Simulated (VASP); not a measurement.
# Ag3Au (Pm-3m) in VASP: further runs, part 2 of 2

VASP 6.6.1.

### 4 Single point, PBEsol

INCAR reads:

```
PREC     = Accurate       # precision mode
ENCUT    = 520            # plane-wave cutoff, eV
EDIFF    = 1E-6           # SCF threshold, eV
ISMEAR   = -1             # smearing method
SIGMA    = 0.2            # smearing width, eV
LREAL    = F              # projectors in reciprocal space
LASPH    = T              # aspherical terms in the spheres
NELM     = 60             # most SCF steps
ALGO     = Normal         # electronic algorithm
ISIF     = 2              # what is computed and relaxed
LWAVE    = F              # write WAVECAR
LCHARG   = T              # write CHGCAR
GGA      = PS             # functional
LELF     = T              # ELF
LVHAR    = T            
NBANDS   = 30             # bands
```

KPOINTS reads:

```
Automatic mesh
0
Gamma
  3 3 3
  0.5 0.5 0.5
```

POSCAR reads:

```
Ag3Au
1.0
    4.1110900000      0.0000000000      0.0000000000
    0.0000000000      4.1110900000      0.0000000000
    0.0000000000      0.0000000000      4.1110900000
Ag Au
3 1
Direct
    0.5000000000      0.0000000000      0.5000000000
    0.0000000000      0.5000000000      0.5000000000
    0.5000000000      0.5000000000      0.0000000000
    0.0000000000      0.0000000000      0.0000000000
```

Potentials or basis: VASP PAW PBE potentials, release 64 (Ag, Au).

The run is started by

```
$ cat potpaw_PBE.64/Ag/POTCAR potpaw_PBE.64/Au/POTCAR > POTCAR
$ mpirun -np 1 vasp_std > vasp.out
```

OUTCAR:

```text
PREC = Accurate
   ENCUT = 520
   EDIFF = 1E-6
   ISMEAR = -1
   LREAL = F
   LASPH = T
   NELM = 60
   ISIF = 2
   GGA = PS

 ion  position               nearest neighbor table
   1  0.500  0.000  0.500-   2 2.91   3 2.91   4 2.91   3 2.91   4 2.91   2 2.91   3 2.91   3 2.91
                             2 2.91   4 2.91   4 2.91   2 2.91
   2  0.000  0.500  0.500-   1 2.91   3 2.91   4 2.91   3 2.91   4 2.91   1 2.91   4 2.91   4 2.91
                             1 2.91   3 2.91   3 2.91   1 2.91
   3  0.500  0.500  0.000-   1 2.91   2 2.91   4 2.91   1 2.91   2 2.91   1 2.91   4 2.91   1 2.91
                             2 2.91   4 2.91   2 2.91   4 2.91
   4  0.000  0.000  0.000-   1 2.91   2 2.91   3 2.91   1 2.91   2 2.91   2 2.91   3 2.91   2 2.91
                             1 2.91   3 2.91   1 2.91   3 2.91

  LATTYP: Found a simple cubic cell.
 ALAT       =     4.1110900000

  Lattice vectors:

 A1 = (   4.1110900000,   0.0000000000,   0.0000000000)
 A2 = (   0.0000000000,   4.1110900000,   0.0000000000)
 A3 = (   0.0000000000,   0.0000000000,   4.1110900000)

Analysis of symmetry for initial positions (statically):
=====================================================================
 Subroutine PRICEL returns:
 Original cell was already a primitive cell.

 Routine SETGRP: Setting up the symmetry group for a
 simple cubic supercell.

 Subroutine GETGRP returns: Found 48 space group operations
 (whereof 48 operations were pure point group operations)
 out of a pool of 48 trial point group operations.

The static configuration has the point symmetry O_h .

Analysis of symmetry for dynamics (positions and initial velocities):
=====================================================================
 Subroutine PRICEL returns:
 Original cell was already a primitive cell.

 Routine SETGRP: Setting up the symmetry group for a
 simple cubic supercell.

 Subroutine GETGRP returns: Found 48 space group operations
 (whereof 48 operations were pure point group operations)
 out of a pool of 48 trial point group operations.

The dynamic configuration has the point symmetry O_h .

 Subroutine INISYM returns: Found 48 space group operations
 (whereof 48 operations are pure point group operations),
 and found     1 'primitive' translations

----------------------------------------------------------------------------------------

                                     Primitive cell

  volume of cell :      69.4818

  direct lattice vectors                    reciprocal lattice vectors
     4.111090000  0.000000000  0.000000000     0.243244492  0.000000000  0.000000000
     0.000000000  4.111090000  0.000000000     0.000000000  0.243244492  0.000000000
     0.000000000  0.000000000  4.111090000     0.000000000  0.000000000  0.243244492

  length of vectors
     4.111090000  4.111090000  4.111090000     0.243244492  0.243244492  0.243244492

  position of ions in fractional coordinates (direct lattice)
     0.500000000  0.000000000  0.500000000
     0.000000000  0.500000000  0.500000000
     0.500000000  0.500000000  0.000000000
     0.000000000  0.000000000  0.000000000

  ion indices of the primitive-cell ions
   primitive index   ion index
[... 21 lines left out ...]
     0.081081497  0.081081497  0.081081497

  Shift w.r.t. Gamma in fractional coordinates (k-lattice)
     0.500000000  0.500000000  0.500000000

 Subroutine IBZKPT returns following result:
 ===========================================

 Found      4 irreducible k-points:

 Following reciprocal coordinates:
            Coordinates               Weight
  0.166667  0.166667  0.166667      8.000000
  0.500000  0.166667  0.166667     12.000000
  0.500000  0.500000  0.166667      6.000000
  0.500000  0.500000  0.500000      1.000000
   k-points           NKPTS =      4   k-points in BZ     NKDIM =      4   number of bands    NBANDS=     30
   number of dos      NEDOS =    301   number of ions     NIONS =      4
   total plane-waves  NPLWV =  32768
   dimension x,y,z NGX =    32 NGY =   32 NGZ =   32
   dimension x,y,z NGXF=    64 NGYF=   64 NGZF=   64
   ions per type =               3   1
   NGX,Y,Z   is equivalent  to a cutoff of  12.94, 12.94, 12.94 a.u.
   NGXF,Y,Z  is equivalent  to a cutoff of  25.88, 25.88, 25.88 a.u.
 SYSTEM =  unknown system
   PREC   = accura    normal or accurate (medium, high low for compatibility)
   ISTART =      0    job   : 0-new  1-cont  2-samecut
   ICHARG =      2    charge: 1-file 2-atom 10-const
   ISPIN  =      1    spin polarized calculation?
   LNONCOLLINEAR =      F non collinear calculations
   LSORBIT =      F    spin-orbit coupling
   LASPH  =      T    aspherical Exc in radial PAW
   ENCUT  =  520.0 eV  38.22 Ry    6.18 a.u.   7.64  7.64  7.64*2*pi/ulx,y,z
   NELM   =     60;   NELMIN=  2; NELMDL= -5     # of ELM steps
   EDIFF  = 0.1E-05   stopping-criterion for ELM
   LREAL  =      F    real-space projection
   EDIFFG = 0.1E-04   stopping-criterion for IOM
   NSW    =      0    number of steps for IOM
   IBRION =     -1    ionic relax: 0-MD 1-quasi-New 2-CG
   NFREE  =      0    steps in history (QN), initial steepest desc. (CG)
   ISIF   =      2    stress and relaxation
   ISYM   =      2    0-nonsym 1-usesym 2-fastsym
   POTIM  = 0.5000    time-step for ionic-motion
   TEBEG  =    0.0;   TEEND  =   0.0 temperature during run
   PSTRESS=    0.0 pullay stress
   NELECT =      44.0000    total number of electrons
   NUPDOWN=      -1.0000    fix difference up-down
   EMIN   =  10.00;   EMAX   =-10.00  energy-range for DOS
   EFERMI =   0.00;   METHOD = LEGACY
   ISMEAR =    -1;   SIGMA  =   0.20  broadening in eV -4-tet -1-fermi 0-gaus
   EFERMI_NEDOS =   21; number of points for ismear=-14 and -15
   IALGO  =     38    algorithm
   IMIX   =      4    mixing-type and parameters
     AMIX     =   0.40;   BMIX     =  1.00
     AMIX_MAG =   1.60;   BMIX_MAG =  1.00
  volume/ion in A,a.u.               =      17.37       117.22
  Fermi-wavevector in a.u.,A,eV,Ry     =   1.405838  2.656649 26.890305  1.976382
  Thomas-Fermi vector in A             =   2.528259
   LORBIT       =      0    0 simple, 1 ext, 2 COOP (PROOUT), +10 PAW based schemes
   GGA     = PS    functional components
   LHFCALC =     F    Hartree Fock is set to
   AEXX    =    0.0000 exact exchange contribution
   IVDW    =     0    specifies the selected vdW correction
   LEPSILON=     F    determine dielectric tensor
   LRPA    =     F    only Hartree local field effects (RPA)
 non-spin polarized calculation
  energy-cutoff  :      520.00
  volume of cell :       69.48
 maximum number of plane-waves:      1890
 NGX is ok and might be reduce to    32
   NGX = 15   NGY = 15   NGZ = 15

 number of electron      43.9999990 magnetization

 Free energy of the ion-electron system (eV)
  ---------------------------------------------------
  ext. energy  EPLUGINS =         0.00000000
  ---------------------------------------------------
  free energy    TOTEN  =       -14.05439818 eV

  energy without entropy =      -13.89496192  energy(sigma->0) =      -13.97468005

 E-fermi :   8.0263     XC(G=0): -12.4229

 val. band max:        7.7255672101   @ k =   0.5000   0.5000   0.5000
 cond. band min:       8.1541895555   @ k =   0.5000   0.5000   0.1667
 fundamental gap:      0.4286223454
 Fermi energy:         8.0262767016

 k-point     1 :       0.1667    0.1667    0.1667
  band No.  band energies     occupation
      1       0.7511      2.00000
      2       2.1305      2.00000
      3       2.1305      2.00000
      4       2.1314      2.00000
      5       2.4013      2.00000
      6       2.4013      2.00000
[... 121 lines left out ...]
     29      23.0637      0.00000
     30      23.0645      0.00000

------------------------ aborting loop because EDIFF is reached ----------------------------------------

  FORCE on cell =-STRESS in cart. coord.  units (eV):
  Direction    XX          YY          ZZ          XY          YZ          ZX
  --------------------------------------------------------------------------------------
  -------------------------------------------------------------------------------------
  Total       -2.2094833     -2.2094833     -2.2094833      0.0000000     -0.0000000     -0.0000000
  in kB      -50.9483762    -50.9483762    -50.9483762      0.0000000     -0.0000000     -0.0000000
  external PRESSURE =     -50.9483762 kB  Pullay stress =       0.0000000 kB

 VOLUME and BASIS-vectors are now :
 -----------------------------------------------------------------------------
  energy-cutoff  :      520.00
  volume of cell :       69.48
      direct lattice vectors                 reciprocal lattice vectors
     4.111090000  0.000000000  0.000000000     0.243244492  0.000000000  0.000000000
     0.000000000  4.111090000  0.000000000     0.000000000  0.243244492  0.000000000
     0.000000000  0.000000000  4.111090000     0.000000000  0.000000000  0.243244492

 POSITION                                       TOTAL-FORCE (eV/Angst)
 -----------------------------------------------------------------------------------
      2.05554      0.00000      2.05554         0.000000      0.000000      0.000000
      0.00000      2.05554      2.05554         0.000000      0.000000      0.000000
      2.05554      2.05554      0.00000         0.000000      0.000000      0.000000
      0.00000      0.00000      0.00000         0.000000      0.000000      0.000000
 -----------------------------------------------------------------------------------
    total drift:                                0.000000     -0.000000     -0.000000

  FREE ENERGIE OF THE ION-ELECTRON SYSTEM (eV)
  ---------------------------------------------------
  free  energy   TOTEN  =       -14.0543981800 eV

  energy  without entropy=      -13.8949619162  energy(sigma->0) =      -13.97468005
```

Run time: 6.2 s. Hardware: 1 thread of Intel Xeon 6975P-C (Granite Rapids), shared host; peak memory 0.17 GiB.

What came out:

```yaml
Free_energy: -14.0544 eV
Pressure: -5.1 GPa
Band_gap_on_the_k_mesh: none (metal or under the smearing width)
```

Caveat: the k mesh is coarse (spacing up to 0.51 Å⁻¹), so the values aren't converged; the PAW data sets were made with another functional, which shifts forces and pressure a little. The run has no spin-orbit coupling, so splittings on Au are missing.

### 5 Summary

```csv
level,potentials or basis,gap on the mesh (eV),pressure (GPa)
LDA,"VASP PAW LDA potentials, release 64 (Ag, Au)",none,-9.2
BLYP,"VASP PAW PBE potentials, release 64 (Ag, Au)",none,11.0
PBEsol,"VASP PAW PBE potentials, release 64 (Ag, Au)",none,-5.1
```

Alike in all rows: task single point; no spin polarisation; cell as given; k mesh 3 × 3 × 3, shifted; cutoff (eV) 520; smearing fermi-dirac 0.2 eV; the mesh is coarse, so values aren't converged.

Caveats: all runs use coarse meshes; the PAW data sets were made with another functional, which shifts forces and pressure a little (some runs).

Absolute energies hang on the potentials; compare differences alone.
